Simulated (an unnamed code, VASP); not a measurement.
**Cross-check of BN between VASP and the unnamed code**

One calculation is typed for both programs; each brings its own data sets. How far apart do they land? Of the first pair: The cell is taken from a series of runs on this material, whose earlier steps may have relaxed, scaled, displaced or heated it; both programs get it as it stands.

Method: plane waves, with VASP 6.6.1 beside it; r2SCAN, in the unnamed code.

**1. The starting structure**

Symmetry: R3m, No. 160, trigonal system. The conventional cell has a = 2.502 Å, b = 2.502 Å, c = 10.119 Å, α = 90.00°, β = 90.00°, γ = 120.00°. Nearest to B lie 3 N at 1.44 Å. Nearest to N lie 3 B at 1.44 Å. Farther neighbours and most contacts between anions are not listed.

Coordinates:

```
B N
1.0
     1.25112    0.72233    3.37293
    -1.25112    0.72233    3.37293
     0.00000   -1.44467    3.37293
B N
1 1
Direct
  0.00033 0.00033 0.00033
  0.66724 0.66724 0.66724
```

**2. VASP: relaxation of cell and atoms, r2SCAN**

The relaxed volume is the usual yardstick between codes: in a stiff, nearly cubic crystal its relative difference is about their pressure difference at one cell divided by the bulk modulus.

Lines of VASP's logs that name or quote its potential files are left out.

File INCAR:

```
SYSTEM = BN
PREC = Accurate
ENCUT = 660
EDIFF = 1E-07
NELM = 120
ISMEAR = 0
SIGMA = 0.02
LREAL = .FALSE.
ALGO = Normal
METAGGA = R2SCAN
LASPH = .TRUE.
NBANDS = 10
LORBIT = 11
LWAVE = .FALSE.
LCHARG = .FALSE.
ISIF = 3
IBRION = 2
NSW = 80
EDIFFG = -0.005
GGA_COMPAT = .FALSE.
NELMIN = 4
EFERMI = MIDGAP
LMIXTAU = .TRUE.
```

File POSCAR:

```
BN
1.0
    1.2511220000      0.7223350000      3.3729340000
   -1.2511220000      0.7223350000      3.3729340000
    0.0000000000     -1.4446710000      3.3729340000
B N
1 1
Direct
    0.0003289916      0.0003289916      0.0003289914
    0.6672381333      0.6672381333      0.6672376714
```

File KPOINTS:

```
Automatic mesh
0
Gamma
9 9 9
0 0 0
```

Potentials, in the order of the species: B and N (PBE family, release 64).

Launch:

```bash
mpirun -np 1 vasp_std
```

Numbers of over 12 decimals in the logs are rounded to 6 here.

Output:

```text
[banner, memory and clock lines left out]
running    1 mpi-ranks, on    1 nodes
 distrk:  each k-point on    1 cores,    1 groups
 distr:  one band on    1 cores,    1 groups

 POSCAR found type information on POSCAR B N
 POSCAR found :  2 types and       2 ions
|                                                                             |
|               ----> ADVICE to this user running VASP <----                  |
|                                                                             |
|     You enforced a specific xc type in the INCAR file but a different       |
|     [... a line on the potential file left out ...]
|     I HOPE YOU KNOW WHAT YOU ARE DOING!                                     |
|                                                                             |

 LDA part: xc-table for (None), standard interpolation
 POSCAR, INCAR and KPOINTS ok, starting setup
 FFT: planning ... GRIDC
 FFT: planning ... GRID_SOFT
 FFT: planning ... GRID
 WAVECAR not read
 entering main loop
       N       E                     dE             d eps       ncg     rms          rms(c)
DAV:   1     0.195423907001E+02    0.19542E+02   -0.53136E+03  1716   0.922E+02
DAV:   2    -0.220954497653E+02   -0.41638E+02   -0.39767E+02  2048   0.211E+02
DAV:   3    -0.233460880449E+02   -0.12506E+01   -0.12478E+01  2096   0.342E+01
DAV:   4    -0.233503492938E+02   -0.42612E-02   -0.42608E-02  1990   0.203E+00
DAV:   5    -0.233503626772E+02   -0.13383E-04   -0.13383E-04  2036   0.106E-01    0.776E+00
DAV:   6    -0.192125467359E+02    0.41378E+01   -0.35635E+00  2034   0.128E+01    0.416E+00
DAV:   7    -0.193880786983E+02   -0.17553E+00   -0.75695E-01  1936   0.679E+00    0.195E+00
DAV:   8    -0.197211905648E+02   -0.33311E+00   -0.30967E-01  1776   0.536E+00    0.138E+00
DAV:   9    -0.192928583317E+02    0.42833E+00   -0.16426E-01  1706   0.478E+00    0.394E-01
DAV:  11    -0.192844017713E+02    0.15606E-01   -0.10979E-02  1710   0.115E+00    0.652E-02
DAV:  12    -0.192988655483E+02   -0.14464E-01   -0.64821E-03  1716   0.818E-01    0.596E-02
DAV:  13    -0.193003093872E+02   -0.14438E-02   -0.50717E-04  1890   0.232E-01    0.275E-02
DAV:  14    -0.193003812296E+02   -0.71842E-04   -0.52589E-05  1884   0.748E-02    0.107E-02
DAV:  15    -0.193004005332E+02   -0.19304E-04   -0.14620E-05  1730   0.391E-02    0.507E-03
DAV:  16    -0.193004045351E+02   -0.40019E-05   -0.14866E-05  1736   0.312E-02    0.276E-03
DAV:  17    -0.193004055438E+02   -0.10087E-05   -0.13644E-06  1768   0.128E-02    0.182E-03
DAV:  18    -0.193004056095E+02   -0.65745E-07   -0.50253E-08  1918   0.241E-03
   1 F= -.19300406E+02 E0= -.19300406E+02  d E =-.193004E+02
[...]
2 F= -.19300426E+02 E0= -.19300426E+02  d E =-.199431E-04
[...]
3 F= -.19300437E+02 E0= -.19300437E+02  d E =-.309794E-04
[...]
4 F= -.19300445E+02 E0= -.19300445E+02  d E =-.866321E-05
[...]
5 F= -.19300467E+02 E0= -.19300467E+02  d E =-.304495E-04
[...]
6 F= -.19300491E+02 E0= -.19300491E+02  d E =-.540950E-04
[...]
7 F= -.19300508E+02 E0= -.19300508E+02  d E =-.176650E-04
 ZBRENT: can't locate minimum, use default step
 trial-energy change:   -0.000018  1 .order   -0.000018   -0.000020   -0.000016
 step:   0.6903(harm=  0.8443)  dis= 0.00061  next Energy=   -19.300539 (dE=-0.485E-04)
 bond charge predicted
       N       E                     dE             d eps       ncg     rms          rms(c)
DAV:   1    -0.193007851973E+02   -0.27685E-03   -0.92593E-03  1798   0.728E-01    0.857E-02
DAV:   2    -0.193005678966E+02    0.21730E-03   -0.66745E-04  1860   0.190E-01    0.317E-02
DAV:   3    -0.193005384215E+02    0.29475E-04   -0.92891E-05  1880   0.815E-02    0.116E-02
DAV:   4    -0.193005309684E+02    0.74532E-05   -0.20945E-05  1766   0.486E-02    0.411E-03
DAV:   5    -0.193005352028E+02   -0.42344E-05   -0.13364E-05  1730   0.426E-02    0.190E-03
DAV:   6    -0.193005389372E+02   -0.37344E-05   -0.24715E-06  1772   0.202E-02    0.725E-04
DAV:   7    -0.193005391033E+02   -0.16607E-06   -0.47452E-07  1728   0.797E-03    0.447E-04
DAV:   8    -0.193005394641E+02   -0.36077E-06   -0.14708E-07  1808   0.451E-03    0.823E-05
DAV:   9    -0.193005394831E+02   -0.19018E-07   -0.10919E-08  1746   0.130E-03
   8 F= -.19300539E+02 E0= -.19300539E+02  d E =-.487992E-04
 curvature:  -1.80 expect dE=-0.695E-05 dE for cont linesearch -0.309E-05
 trial: gam=-0.00434 g(F)=  0.153E-05 g(S)=  0.232E-05 ort = 0.298E-04 (trialstep = 0.276E+00)
 search vector abs. value=  0.361E-05
 reached required accuracy - stopping structural energy minimisation
```

From OUTCAR (step 2):

```text
ion  position               nearest neighbor table
   1  0.000  0.000  0.000-   2 1.44   2 1.44   2 1.44
   2  0.667  0.667  0.667-   1 1.44   1 1.44   1 1.44

  LATTYP: Found a trigonal (rhomboedric) cell.
 ALAT       =     3.6692993717
 COS(alpha) =     0.7674785490

 Subroutine GETGRP returns: Found  6 space group operations
 (whereof  6 operations were pure point group operations)

The static configuration has the point symmetry C_3v.

 Found     85 irreducible k-points:

   k-points           NKPTS =     85   k-points in BZ     NKDIM =     85   number of bands    NBANDS=     10

   dimension x,y,z NGX =    32 NGY =   32 NGZ =   32
   dimension x,y,z NGXF=    64 NGYF=   64 NGZF=   64

   ENCUT  =  660.0 eV  48.51 Ry    6.96 a.u.   7.69  7.69  7.69*2*pi/ulx,y,z

   NELECT =       8.0000    total number of electrons

 k-points in reciprocal lattice and weights: Automatic mesh
   0.00000000  0.00000000  0.00000000       0.001
   0.11111111 -0.00000000  0.00000000       0.008
   0.22222222  0.00000000  0.00000000       0.008
   0.33333333 -0.00000000  0.00000000       0.008
   0.44444444  0.00000000  0.00000000       0.008
   0.11111111  0.11111111  0.00000000       0.008
   0.22222222  0.11111111  0.00000000       0.016
   0.33333333  0.11111111  0.00000000       0.016
   0.44444444  0.11111111  0.00000000       0.016
[...]
0.44444444  0.44444444  0.44444444       0.003
  -0.44444444  0.44444444  0.44444444       0.008

 average (electrostatic) potential at core
       1 -30.7080       2 -68.0296

 E-fermi :   4.2961

 k-point     1 :       0.0000    0.0000    0.0000
  band No.  band energies     occupation
      1     -16.9512      2.00000
      2      -2.5075      2.00000
      3       0.5024      2.00000
      4       0.5025      2.00000
      5       7.3026      0.00000
      6      14.2454      0.00000
      7      14.2455      0.00000
      8      16.2250      0.00000
      9      17.4407      0.00000
    ...

 k-point     2 :       0.1111   -0.0000    0.0000
  band No.  band energies     occupation
      1     -16.6976      2.00000
      2      -2.2294      2.00000
      3      -0.5192      2.00000
      4       0.0461      2.00000
      5       7.8041      0.00000
      6      14.1432      0.00000
      7      15.3156      0.00000
      8      15.3331      0.00000
      9      18.2225      0.00000
    ...

 k-point     3 :       0.2222    0.0000    0.0000
  band No.  band energies     occupation
      1     -15.9656      2.00000
      2      -2.8368      2.00000
      3      -1.4123      2.00000
      4      -0.9267      2.00000
      5       9.0543      0.00000
      6      13.0915      0.00000
      7      13.9830      0.00000
      8      18.1259      0.00000
      9      19.8523      0.00000
    ...

  Total       -0.0042044     -0.0042043      0.0078114      0.0000000     -0.0000000     -0.0000000
  in kB       -0.3655620     -0.3655617      0.6791894      0.0000000     -0.0000001     -0.0000000
  external PRESSURE =      -0.0173114 kB  Pullay stress =       0.0000000 kB

  energy-cutoff  :      660.00
  volume of cell :       18.43
      direct lattice vectors                 reciprocal lattice vectors
     1.251200748  0.722380462  3.397850529     0.399616130  0.230718573  0.098101258
    -1.251200748  0.722380462  3.397850529    -0.399616130  0.230718573  0.098101258
     0.000000000 -1.444761932  3.397850531     0.000000000 -0.461437145  0.098101189

 POSITION                                       TOTAL-FORCE (eV/Angst)
 -----------------------------------------------------------------------------------
      0.00000     -0.00000      0.00389        -0.000000      0.000000     -0.003983
      0.00000     -0.00000      6.80099         0.000000     -0.000000      0.003983
 -----------------------------------------------------------------------------------
    total drift:                                0.000000     -0.000433     -0.000034

  FREE ENERGIE OF THE ION-ELECTRON SYSTEM (eV)
  ---------------------------------------------------
  free  energy   TOTEN  =       -19.3005394831 eV

  energy  without entropy=      -19.3005394831  energy(sigma->0) =      -19.30053948

 reached required accuracy - stopping structural energy minimisation

 total charge
# of ion       s       p       d       tot
------------------------------------------
    1        0.745   1.405   0.000   2.150
    2        1.235   2.818   0.000   4.053
--------------------------------------------------
tot          1.980   4.223   0.000   6.203

[... 3 further parts left out ...]
```

CONTCAR:

```
BN
   1.00000000000000
     1.2512007476196876    0.7223804624210205    3.3978505289535654
    -1.2512007476196876    0.7223804624210205    3.3978505289535654
     0.0000000000000000   -1.4447619322941683    3.3978505305358309
  B               N
     1     1
Direct
     0.0003814170836585    0.0003814170836585    0.0003814168836382
     0.6671857078163448    0.6671857078163448    0.6671852459163679
```

**3. The unnamed code: relaxation of cell and atoms, r2SCAN**

The unnamed code runs on its PAW soft_1 files.

The same cell, functional, mesh and smearing now go to the unnamed code.

File input.yaml:

```yaml
crystal:
  lattice:
    - [1.251122, 0.722335, 3.372934]
    - [-1.251122, 0.722335, 3.372934]
    - [0.0, -1.444671, 3.372934]
  atoms:
    - { symbol: B, position: [0.000329, 0.000329, 0.000329] }
    - { symbol: "N", position: [0.667238, 0.667238, 0.667238] }
kpoints:
  mp_grid: { grid: [9, 9, 9] }
hamiltonian:
  xc: r2scan
  pseudopotentials: { kind: paw, paw: { folder: soft_1 } }
scf:
  occupations: { method: gaussian, width: 0.02 }
output:
  forces: true
  stress: true
  eigenvalues: true
basis:
  ecutwfc: 600.0
relax:
  adjacent_minimum: "off"
  f_tol: 0.005
  max_steps: 80
  cell: { stress_tol: 0.05 }
```

Launch:

```bash
dft run input.yaml --threads 4 --pin off --max-ram 9216MiB --backend cpu --events-out ev --progress --plain --runs-dir out
```

Output:

```text
basis.fft_grid_basis auto: the FFT boxes are laid along the combinations [[1, 0, -1], [0, 1, -1], [0, 0, 1]] of the cell's own vectors, 2.502, 2.502 and 3.669 Å long. The dense box has 20×20×30 points. Along the cell's own vectors, as sized, it would have 30×30×30, 2.25 times as many. Of the 6 symmetry operations that the crystal satisfies within crystal.symmetry.tolerance (time reversal apart; of a slab, those that  [...]
Engine: dft, aarch64-unknown-linux-gnu
Pseudopotentials: kind: paw
Pseudopotential: B, paw, valence charge 3, recommended cutoff 500 eV (meta_gga), soft_1/B.paw
Pseudopotential: N, paw, valence charge 5, recommended cutoff 500 eV (meta_gga), soft_1/N.paw
Functional definition: r2SCAN
  parameter k0 = 0.174
  parameter k1 = 0.065
  parameter a1 = 4.9479
  exchange = r2scan_x(k0 = k0, k1 = k1, a1 = a1)
  correlation = r2scan_c
Crystal: 2 atoms, lattice volume = 18.289 Å³
Basis set: ecut = 600 eV, 595 PW (Γ), FFT grids on a1−a3, a2−a3, a3, exchange–correlation on 80×80×120 points (64 copies of the dense FFT grid, shifted against one another)
Bands: 8, of which v1, the nominal top of the filled ones, is band 4 counted from 1 (3 counted from 0)
Symmetry: 6 space group operations
Space group: R3m (ITA 160), of the structure as read, at distance tolerance 2.6e-5 Å
k-points: 85 of 729 (time reversal used)
Non-local potential: B, projectors of the file, l = 0: 2, l = 1: 2, l = 2: 1
Non-local potential: N, projectors of the file, l = 0: 2, l = 1: 2, l = 2: 1
PAW form: soft (Blöchl's): semilocal exchange-correlation on the pseudo side does not see the compensation charge
PAW frozen core: B, regenerated for the run's functional (the file was generated under x = pbe(κ = 0.804, μ = 0.219515), c = pbe(β = 0.066725))
PAW frozen core: N, regenerated for the run's functional (the file was generated under x = pbe(κ = 0.804, μ = 0.219515), c = pbe(β = 0.066725))
PAW one-centre angular grid: B, 302 points (default); XC on 223 of its mesh's 2233 points in the sphere
PAW one-centre angular grid: N, 302 points (default); XC on 160 Gauss nodes
Initial density: superposition of atomic densities (chi_scale 0.1, normalization cell, long waves kept (reshape's long-wave potential 0.01 eV rms))
Initial wavefunctions: pseudopotential atomic-orbital guess
Functional: x = r2scan, c = r2scan; τ floored in thin density (d = 2e-4 eV/Å³)
SCF iter   1: F=—  HF=-545.116068 eV  |F-HF|=—  |Δ(HF+E_count)|=         —  Δρ=1.42e-1  dr2=3.63e0  dr2_τ=6.44e-1  ethr=3.10e-3  ⟨swp⟩=4.9  Hψ=4807  notcnv=0
preconditioner: auto → none  [insulator: Δε(μ)=6.235 eV  Ē_g=20.918 eV  σ=0.020 eV  W_gap=1.00  n_scr=2 (ndim 8)  ℏωp=24.6 eV  f_vac=0.000  D(μ)=0.00/eV (n_scr^D=0)  ε∞_Penn≈2.4]
SCF iter   2: F=—  HF=-544.153234 eV  |F-HF|=—  |Δ(HF+E_count)|=   9.63e-1  Δρ=6.27e-2  dr2=3.43e-1  dr2_τ=1.21e-1  ethr=3.10e-3  ⟨swp⟩=3.0  Hψ=2283  notcnv=0
SCF iter   3: F=—  HF=-544.125246 eV  |F-HF|=—  |Δ(HF+E_count)|=   2.80e-2  Δρ=2.38e-2  dr2=5.23e-2  dr2_τ=4.89e-3  ethr=3.10e-3  ⟨swp⟩=2.2  Hψ=1446  notcnv=0
SCF iter   4: F=—  HF=-544.130843 eV  |F-HF|=—  |Δ(HF+E_count)|=   5.60e-3  Δρ=8.86e-3  dr2=7.31e-3  dr2_τ=4.43e-4  ethr=6.54e-4  ⟨swp⟩=2.5  Hψ=1336  notcnv=0
SCF iter   5: F=—  HF=-544.132087 eV  |F-HF|=—  |Δ(HF+E_count)|=   1.24e-3  Δρ=1.56e-3  dr2=2.20e-4  dr2_τ=9.54e-6  ethr=9.14e-5  ⟨swp⟩=3.3  Hψ=1420  notcnv=0
SCF iter   6: F=—  HF=-544.132174 eV  |F-HF|=—  |Δ(HF+E_count)|=   8.65e-5  Δρ=1.77e-4  dr2=3.45e-6  dr2_τ=1.44e-7  ethr=2.75e-6  ⟨swp⟩=2.5  Hψ=1098  notcnv=0
SCF iter   7: F=—  HF=-544.132175 eV  |F-HF|=—  |Δ(HF+E_count)|=   1.17e-6  Δρ=7.22e-6  dr2=5.33e-9  dr2_τ=3.97e-10  ethr=1.25e-9  ⟨swp⟩=4.4  Hψ=4265  notcnv=0
SCF iter   8: F=-544.132175 eV  HF=-544.132175 eV  |F-HF|=1.12e-10  |Δ(HF+E_count)|=   7.12e-9  Δρ=1.13e-6  dr2=2.41e-10  dr2_τ=1.30e-11  ethr=6.66e-11  ⟨swp⟩=2.0  Hψ=2213  notcnv=0
SCF 1 converged in 8 iterations: F = -544.132175 eV  dr2 = 2.41e-10
  greatest PAW one-centre occupation: 0.809 electrons in one spin orbital (limit 2), on the N atom at site 1 (counted from 0), in its partial waves of l = 0
relax step   1: F+E_penalty+E_count = -544.13217471 eV  Δ(F+E_penalty+E_count) = +0.000e0 eV  max|allowed force component| = 8.412e-3 eV/Å  Δτ_max = 0.0000 Å  P = -0.575 GPa  Ω = 18.289 Å³  (8 SCF iters, dr2 threshold 1.00e-7 eV, accepted)
[...]
relax step   4: F+E_penalty+E_count = -544.13258855 eV  Δ(F+E_penalty+E_count) = +6.236e-6 eV  max|allowed force component| = 9.699e-4 eV/Å  Δτ_max = 0.0001 Å  P = +0.034 GPa  Ω = 18.567 Å³  energy of the carried Pulay correction = -1.080e-4 eV  (4 SCF iters, dr2 threshold 2.85e-8 eV, accepted)
[...]
relax step   5: F+E_penalty+E_count = -544.13269023 eV  Δ(F+E_penalty+E_count) = -1.017e-4 eV  max|allowed force component| = 9.681e-4 eV/Å  Δτ_max = 0.0000 Å  P = +0.036 GPa  Ω = 18.567 Å³  stress off target by 5.04e-2 GPa  SCF on the basis re-selected at this cell (its energy is not comparable with the rows above)  (4 SCF iters)
[...]
relax step   6: F+E_penalty+E_count = -544.13268802 eV  Δ(F+E_penalty+E_count) = +2.209e-6 eV  max|allowed force component| = 5.294e-6 eV/Å  Δτ_max = 0.0000 Å  P = -0.005 GPa  Ω = 18.574 Å³  energy of the carried Pulay correction = -2.663e-6 eV  (4 SCF iters, dr2 threshold 6.35e-9 eV, accepted)
[...]
relax step   7: F+E_penalty+E_count = -544.13268948 eV  Δ(F+E_penalty+E_count) = -1.455e-6 eV  max|allowed force component| = 6.403e-6 eV/Å  Δτ_max = 0.0000 Å  P = -0.005 GPa  Ω = 18.574 Å³  stress off target by 7.81e-3 GPa  SCF on the basis re-selected at this cell (its energy is not comparable with the rows above)  (4 SCF iters)
basis re-selected at this cell: Δ(F+E_penalty+E_count) = -1.455e-6 eV, ΔP = +0.000 GPa vs the last step (what re-selecting the basis moved, of the pressure what is left beyond the Pulay correction that the steps carried, after the strain that the cell walked since its last selection, with what the two solves' SCF thresholds leave and, on support functions, any second-order correction that the steps lacked; it is no m [...]
SCF converged after 4 iterations
Free energy (F): -544.132689 eV
Harris-Foulkes:  -544.132689 eV  (|F-HF|=1.14e-13)
Internal energy: -544.132689 eV  (E = F + TS)
E sigma→0 (E₀):  -544.132689 eV
Fermi energy:    6.607439 eV
--- Per-component energies (eV) ---
  E_band       = -26.621562
  E_kinetic    = 181.746745
  E_local      = -346.906574  (includes V_loc(G=0)·N_el)
  E_nonlocal   = 42.491509
  E_hartree    = 119.296168
  E_xc         = -90.661247
  E_vxc        = -125.073114  (∫ρ·V_xc dr)
  E_paw        = -210.199099  (= ΣΔE_a)
  E_vpaw       = -24.620809  (= ΣTr[D̂ρ^β])
  E_aug_tail   = 0.000028  (compensation charges beyond the density's cutoff)
  E_vtau       = 7.148318  (kinetic-family band-sum trace: ∫τ·v_τ [+ j·A + Jᵃ·Aᵃ] dr)
  E_ewald      = -239.852212
  E_core_change = -0.048007  (= ΣΔE_core)
  E_smearing   = -0.000000  (= −TS)
  E_closure    = 0.000000  (closes the sum)
  Σ components = -544.132689   (vs F -544.132689, Δ=0.00e0)
--- Forces (eV/Å), atoms counted from 1 ---
  atom   1  B      0.00000000    -0.00000000     0.00000211
  atom   2  N      0.00000000    -0.00000000     0.00001492
  max |Σ_I F_I| component: 1.70e-5 eV/Å
--- Stress (GPa, compression-positive) ---
       -0.007810      -0.000000       0.000000
       -0.000000      -0.007810      -0.000000
       -0.000000      -0.000000       0.001669
  P = ⅓ Tr σ = -0.0047 GPa (-0.047 kbar)
--- Band table (eV; the first three rows and the last of 85) ---
  k-point 0: bands = ["-14.6440", "-0.2797", "2.8256", "2.8256", "9.5514", "16.6549", "16.6549", "18.4840"]
  k-point 1: bands = ["-14.3905", "0.0028", "1.8017", "2.3692", "10.0524", "16.5375", "17.5797", "17.7423"]
  k-point 2: bands = ["-13.6589", "-0.5192", "0.8319", "1.3951", "11.3070", "15.3593", "16.3419", "20.5368"]
  k-point 84: bands = ["-14.1783", "-1.7663", "1.8032", "2.3512", "14.6305", "16.2751", "17.6777", "17.9368"]
--- Relaxed structure (5 steps of the walk, 5 accepted, 2 SCFs on fresh bases) ---
  F+E_penalty+E_count = -544.13268948 eV   max|allowed force component| = 6.403e-6 eV/Å   (the final SCF, on the basis selected at the relaxed cell)
  cell:  # Å, volume = 18.5744 Å³
    - [1.249918, 0.721640, 3.432112]
    - [-1.249918, 0.721640, 3.432112]
    - [0, -1.443281, 3.432111]
  atoms:
    - { symbol: B, position: [0.000379023, 0.000379023, 0.000379023] }
    - { symbol: N, position: [0.667188, 0.667188, 0.667188] }
```

It took 9.9 s on 4 threads of Arm Neoverse V1, shared host; peak memory 0.45 GiB.

In the SCF lines HF is the Harris–Foulkes energy and dr2 the Hartree energy of the density residual, in eV; the loop may stop once dr2 is under the threshold and the program's other checks hold. Hψ counts applications of the Hamiltonian.

[end of part 1 of 2]

[Lines on the potential files, build, host, timing and source positions are cut from VASP's logs without a mark.]

[Logs are printed without paths, hosts, clocks, repeated set-up lines and the standing remarks that a program may print on its own settings, such as how far it seeks lower states.]

[Hosts, paths, dates, database ids (printed as entryN), source tags and the programs' standing remarks are cut or masked in the printed files.]

[VASP runs that did not converge can be left out without a line of their own.]
